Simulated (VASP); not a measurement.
# MgSi10N16 (a cell with a defect) in VASP: a series of runs, part 2 of 2

VASP 6.6.1. Earlier steps stand in the parts before.

**3. Single point, LDA**

The input, INCAR:

```
SYSTEM = MgSi10N16
PREC = Accurate
ENCUT = 520
EDIFF = 1E-6
ISMEAR = -1
SIGMA = 0.01
LREAL = .FALSE.
LASPH = .TRUE.
NELM = 120
ALGO = Normal
ISIF = 2
LWAVE = .FALSE.
LCHARG = .FALSE.
NBANDS = 80
NELECT = 128.0
GGA_COMPAT = .FALSE.
```

The input, KPOINTS:

```
Automatic mesh
0
Gamma
  1 1 1
  0.25 0.25 0.25
```

The input, POSCAR:

```
MgSi10N16
1.0
    7.6639217100      0.0000000000      0.0000000000
   -3.8319608600      6.6371509000      0.0000000000
    0.0000000000      0.0000000000      5.8525451500
Si Mg N
10 1 16
Direct
    0.2196876500      0.8432124000      0.3683741400
    0.8140138800      0.5688874800      0.1278821900
    0.1829295700      0.4164306700      0.3723777600
    0.5513520300      0.6882732800      0.3759281900
    0.7599233700      0.1545138300      0.1277318800
    0.2194217700      0.8427820500      0.8817754000
    0.8266382600      0.5793598300      0.6275570200
    0.1829077400      0.4163443000      0.8780507600
    0.5513629900      0.6881093500      0.8769548300
    0.7669873600      0.1519217500      0.6274284200
    0.4177587300      0.2590976500     -0.3707571400
    0.3178970100      0.6827681400      0.3710584600
    0.6882524400      0.3239672300      0.1319819900
    0.9631179000      0.6619335300      0.3763316300
    0.2648029300      0.9708839600      0.1249995900
    0.6895813000      0.7083928600      0.1266282700
    0.3967902500      0.4155932200      0.3791895700
    0.0355568900      0.3092292400      0.1249898900
    0.6971703400      0.0084879300      0.3781301000
    0.3179923700      0.6826474400      0.8724615400
    0.6991157300      0.3290532500      0.6310450300
    0.9628640700      0.6613472400      0.8787172300
    0.2617385300      0.9646805700      0.6253475300
    0.6900934200      0.7058879500      0.6267413500
    0.3967757300      0.4150905400      0.8797270500
    0.0382068000      0.3081018400      0.6249956600
    0.6974294000      0.0089085000      0.8766480200
```

Potentials or basis: VASP PAW LDA potentials, release 64 (Si, Mg, N).

The run is started by

```bash
cat potpaw_LDA.64/Si/POTCAR potpaw_LDA.64/Mg/POTCAR potpaw_LDA.64/N/POTCAR > POTCAR
mpirun -np 1 vasp_std > vasp.out
```

OUTCAR:

```text
SYSTEM = MgSi10N16
   PREC = Accurate
   ENCUT = 520
   EDIFF = 1E-6
   ISMEAR = -1
   LREAL = .FALSE.
   LASPH = .TRUE.
   NELM = 120
   ISIF = 2
   NELECT = 128.0

 ion  position               nearest neighbor table
   1  0.220  0.843  0.368-  15 1.66  23 1.71  12 1.73  14 1.75   6 2.85   6 3.00   7 3.06   2 3.09
                             3 3.14  11 3.16
   2  0.814  0.569  0.128-  13 1.63  16 1.75  14 1.76  22 1.77   7 2.93   7 2.93   4 2.97   9 2.98
                             5 2.99   1 3.09   6 3.10
   3  0.183  0.416  0.372-  17 1.64  18 1.77  12 1.77  26 1.78   4 2.54   8 2.89   8 2.96  11 3.02
                             1 3.14
   4  0.551  0.688  0.376-  16 1.76  12 1.77  24 1.78  17 1.82  19 2.13   3 2.54   9 2.92   9 2.93
                             2 2.97   7 3.01  11 3.27
   5  0.760  0.155  0.128-  13 1.64  19 1.76  27 1.76  18 1.83  10 2.93  10 2.93   2 2.99
   6  0.219  0.843  0.882-  15 1.66  23 1.71  20 1.73  22 1.75   1 2.85   1 3.00   7 3.05   2 3.10
                            11 3.13   8 3.14
   7  0.827  0.579  0.628-  21 1.66  22 1.73  14 1.73  24 1.75  11 2.86   2 2.93   2 2.93   9 3.01
                             4 3.01   6 3.05   1 3.06  10 3.07
   8  0.183  0.416  0.878-  25 1.64  18 1.76  20 1.77  26 1.79   9 2.54   3 2.89   3 2.96  11 3.00
                             6 3.14
[... 716 lines left out ...]
     75      11.8944      0.00000
     76      11.9878      0.00000
 [bands above 76 left out]

------------------------ aborting loop because EDIFF is reached ----------------------------------------

  FORCE on cell =-STRESS in cart. coord.  units (eV):
  Direction    XX          YY          ZZ          XY          YZ          ZX
  --------------------------------------------------------------------------------------
  -------------------------------------------------------------------------------------
  Total       69.2602934     52.8305618     48.6128602      0.0049419      0.3239686      0.3310105
  in kB      372.7497709    284.3271207    261.6280069      0.0265969      1.7435565      1.7814549
  external PRESSURE =     306.2349662 kB  Pullay stress =       0.0000000 kB

 VOLUME and BASIS-vectors are now :
 -----------------------------------------------------------------------------
  energy-cutoff  :      520.00
  volume of cell :      297.70
      direct lattice vectors                 reciprocal lattice vectors
     7.663921710  0.000000000  0.000000000     0.130481500  0.075333529  0.000000000
    -3.831960860  6.637150900  0.000000000     0.000000000  0.150667058  0.000000000
     0.000000000  0.000000000  5.852545150     0.000000000  0.000000000  0.170865833

 POSITION                                       TOTAL-FORCE (eV/Angst)
 -----------------------------------------------------------------------------------
     -1.54749      5.59653      2.15593        -0.055359     -0.083956      0.033852
      4.05858      3.77579      0.74844        -0.036249     -0.043418     -0.018390
     -0.19379      2.76391      2.17936         0.020233      0.028703     -0.014568
      1.58808      4.56817      2.20014         0.074291     -0.045748      0.005805
      5.23190      1.02553      0.74756        -0.005363      0.076195     -0.033986
     -1.54788      5.59367      5.16063        -0.043132     -0.091853      0.006160
[... 19 lines left out ...]
     -0.88782      2.04492      3.65782        -0.073604      0.063025      0.054707
      5.31091      0.05913      5.13062        -0.058671      0.195399     -0.004246
 -----------------------------------------------------------------------------------
    total drift:                                0.000122     -0.000683     -0.000086

  FREE ENERGIE OF THE ION-ELECTRON SYSTEM (eV)
  ---------------------------------------------------
  free  energy   TOTEN  =      -192.0726336042 eV

  energy  without entropy=     -192.0726336042  energy(sigma->0) =     -192.07263360
```

OSZICAR:

```text
N       E                     dE             d eps       ncg     rms          rms(c)
DAV:   1     0.676639465707E+03    0.67664E+03   -0.64130E+04   960   0.148E+03
DAV:   2    -0.180306533182E+03   -0.85695E+03   -0.82618E+03  1216   0.300E+02
DAV:   3    -0.234613306283E+03   -0.54307E+02   -0.53904E+02  1144   0.819E+01
DAV:   4    -0.235774226682E+03   -0.11609E+01   -0.11567E+01  1232   0.120E+01
DAV:   5    -0.235796737228E+03   -0.22511E-01   -0.22478E-01  1128   0.170E+00    0.428E+01
DAV:   6    -0.193225991288E+03    0.42571E+02   -0.18034E+02  1088   0.406E+01    0.195E+01
DAV:   7    -0.192656189301E+03    0.56980E+00   -0.87439E+00  1240   0.976E+00    0.888E+00
DAV:   8    -0.192178836021E+03    0.47735E+00   -0.91650E-01  1128   0.348E+00    0.363E+00
DAV:   9    -0.192072063645E+03    0.10677E+00   -0.15649E-01  1152   0.181E+00    0.687E-01
DAV:  10    -0.192073367121E+03   -0.13035E-02   -0.65878E-02  1168   0.960E-01    0.504E-01
DAV:  11    -0.192072588841E+03    0.77828E-03   -0.68845E-03  1120   0.344E-01    0.327E-01
DAV:  12    -0.192072618013E+03   -0.29172E-04   -0.24161E-03  1128   0.178E-01    0.966E-02
DAV:  13    -0.192072653571E+03   -0.35558E-04   -0.40270E-04  1200   0.748E-02    0.395E-02
DAV:  14    -0.192072636022E+03    0.17549E-04   -0.88181E-05  1120   0.394E-02    0.219E-02
DAV:  15    -0.192072634018E+03    0.20043E-05   -0.31569E-05  1120   0.222E-02    0.112E-02
DAV:  16    -0.192072633604E+03    0.41378E-06   -0.61459E-06  1072   0.934E-03
   1 F= -.19207263E+03 E0= -.19207263E+03  d E =-.755718E-14
```

stdout:

```text
POSCAR found type information on POSCAR SiMgN
 POSCAR found :  3 types and      27 ions
 scaLAPACK will be used
 -----------------------------------------------------------------------------
|                                                                             |
|                                                                             |
|     You have a (more or less) 'large supercell' and for larger cells it     |
|     might be more efficient to use real-space projection operators.         |
|     Therefore, try LREAL= Auto in the INCAR file.                           |
|     Mind: For very accurate calculation, you might also keep the            |
|     reciprocal projection scheme (i.e. LREAL=.FALSE.).                      |
|                                                                             |
 -----------------------------------------------------------------------------

 LDA part: xc-table for (Slater(with rela. corr.)+CA(PZ))
 , standard interpolation
 POSCAR, INCAR and KPOINTS ok, starting setup
 FFT: planning ... GRIDC
 FFT: planning ... GRID_SOFT
 FFT: planning ... GRID
 WAVECAR not read
 entering main loop
 the old and the new charge density differ
 old charge density:   122.00000 new  128.00000
    0.428E+01
```

It took 5.4 min on 1 thread of Intel Xeon 8259CL, shared host; peak memory 0.38 GiB.

Results:

| Quantity | Value |
| --- | --- |
| Free energy | -192.0726 eV |
| Largest force | 0.435 eV/Å |

Forces on the atoms (eV/Å):
```
Si  -0.055 -0.084  0.034
Si  -0.036 -0.043 -0.018
Si   0.020  0.029 -0.015
Si   0.074 -0.046  0.006
Si  -0.005  0.076 -0.034
Si  -0.043 -0.092  0.006
Si  -0.030 -0.035 -0.008
Si   0.024  0.040 -0.008
Si   0.074 -0.049  0.026
Si   0.004  0.089 -0.010
Mg   0.046  0.109 -0.020
N   -0.009 -0.123  0.071
N    0.321  0.156 -0.079
N    0.048  0.048 -0.025
N    0.147 -0.409 -0.010
N   -0.118 -0.255  0.031
N   -0.192  0.237  0.122
N   -0.066  0.077  0.058
N   -0.048  0.209  0.019
N   -0.020 -0.125  0.078
N    0.126  0.075 -0.073
N    0.058  0.065 -0.020
N    0.137 -0.212 -0.007
N   -0.099 -0.244  0.030
N   -0.224  0.250 -0.205
N   -0.074  0.063  0.055
N   -0.059  0.195 -0.004
```

Caveat: the cell carries a net charge on a neutralising background, which shifts energy and pressure; the cell is charged against a uniform background, so pressure and absolute levels hang on convention.

**4. Single point, PBEsol**

The input, INCAR:

```
PREC = Accurate
ENCUT = 520
EDIFF = 1E-6
ISMEAR = -1
SIGMA = 0.01
LREAL = F
LASPH = T
NELM = 120
ALGO = Normal
ISIF = 2
LWAVE = F
LCHARG = F
GGA = PS
NBANDS = 80
NELECT = 128.0
GGA_COMPAT = F
```

KPOINTS is that of step 3.

The input, POSCAR:

```
MgSi10N16
1.0
    7.6639217100      0.0000000000      0.0000000000
   -3.8319608600      6.6371509000      0.0000000000
    0.0000000000      0.0000000000      5.8525451500
Si Mg N
10 1 16
Direct
    0.2187031700      0.8428574100      0.3803618200
    0.8260042000      0.5794610900      0.1263278600
    0.1824246400      0.4167064800      0.3767066600
    0.5507810900      0.6880865500      0.3755351900
    0.7664122300      0.1521178800      0.1261481900
    0.2188842600      0.8434252700      0.8670112900
    0.8133388000      0.5689524600      0.6267183500
    0.1824499900      0.4169194200      0.8710679100
    0.5509398800      0.6888994200      0.8746203700
    0.7595388200      0.1547373400      0.6264641300
    0.4170448100      0.2591245600      0.1278943900
    0.3175840100      0.6829791200      0.3705373000
    0.6984503600      0.3291269400      0.1299985000
    0.9621937900      0.6612389400      0.3775094400
    0.2608962500      0.9647788500      0.1240749100
    0.6896239600      0.7061092500      0.1254601900
    0.3961480200      0.4151132200      0.3787029900
    0.0376859000      0.3085431300      0.1235334200
    0.6971308000      0.0091967900      0.3754159100
    0.3173221000      0.6832099800      0.8691530900
    0.6876478900      0.3240081400      0.6311194100
    0.9624244200      0.6619823700      0.8751248800
    0.2638618500      0.9709918900      0.6236135600
    0.6889549100      0.7084662200      0.6252821100
    0.3963670100      0.4162425200      0.8784048600
    0.0351316900      0.3097322400      0.6236979000
    0.6967112200      0.0085276200      0.8768555200
```

Potentials or basis: VASP PAW PBE potentials, release 64 (Si, Mg, N).

The run is started by

```bash
cat potpaw_PBE.64/Si/POTCAR potpaw_PBE.64/Mg/POTCAR potpaw_PBE.64/N/POTCAR > POTCAR
mpirun -np 1 vasp_std > vasp.out
```

Run time: 6.9 min. Hardware: 1 thread of Intel Xeon 8259CL, shared host; peak memory 0.45 GiB.

Results (log left out):

* Free energy: -180.1000 eV
* Largest force: 0.133 eV/Å

Forces in eV/Å, atoms in the order of the input:
```
Si  -0.016 -0.110  0.008
Si  -0.020 -0.020 -0.011
Si  -0.127  0.028 -0.030
Si   0.036 -0.012  0.029
Si   0.062  0.079 -0.006
Si  -0.020 -0.109  0.052
Si  -0.011  0.015 -0.027
Si  -0.127  0.031 -0.012
Si   0.035 -0.014  0.020
Si   0.072  0.044 -0.039
Mg   0.002  0.074 -0.011
N   -0.058 -0.037  0.075
N    0.042 -0.003 -0.070
N    0.086  0.084  0.008
N    0.064 -0.083 -0.029
N   -0.044 -0.047  0.034
N    0.042  0.096 -0.071
N   -0.064 -0.041  0.067
N   -0.038  0.012  0.009
N   -0.039 -0.026  0.080
N    0.038  0.015 -0.073
N    0.074  0.067 -0.050
N    0.066 -0.037 -0.023
N   -0.041 -0.049  0.029
N    0.081  0.062 -0.016
N   -0.074 -0.051  0.054
N   -0.025  0.031  0.005
```

Levels at points of the mesh, in eV from the Fermi level:
```tsv
k point	band 60	band 61	band 62	band 63	band 64	band 65	band 66	band 67	band 68	band 69
(0.25, 0.25, 0.25)	-1.39	-1.26	-0.82	-0.75	-0.34	3.82	3.83	4.06	4.10	4.32
```

Caveat: the cell carries a net charge on a neutralising background, which shifts energy and pressure; the cell is charged against a uniform background, so pressure and absolute levels hang on convention; the PAW data sets were made with another functional, which shifts forces and pressure a little.
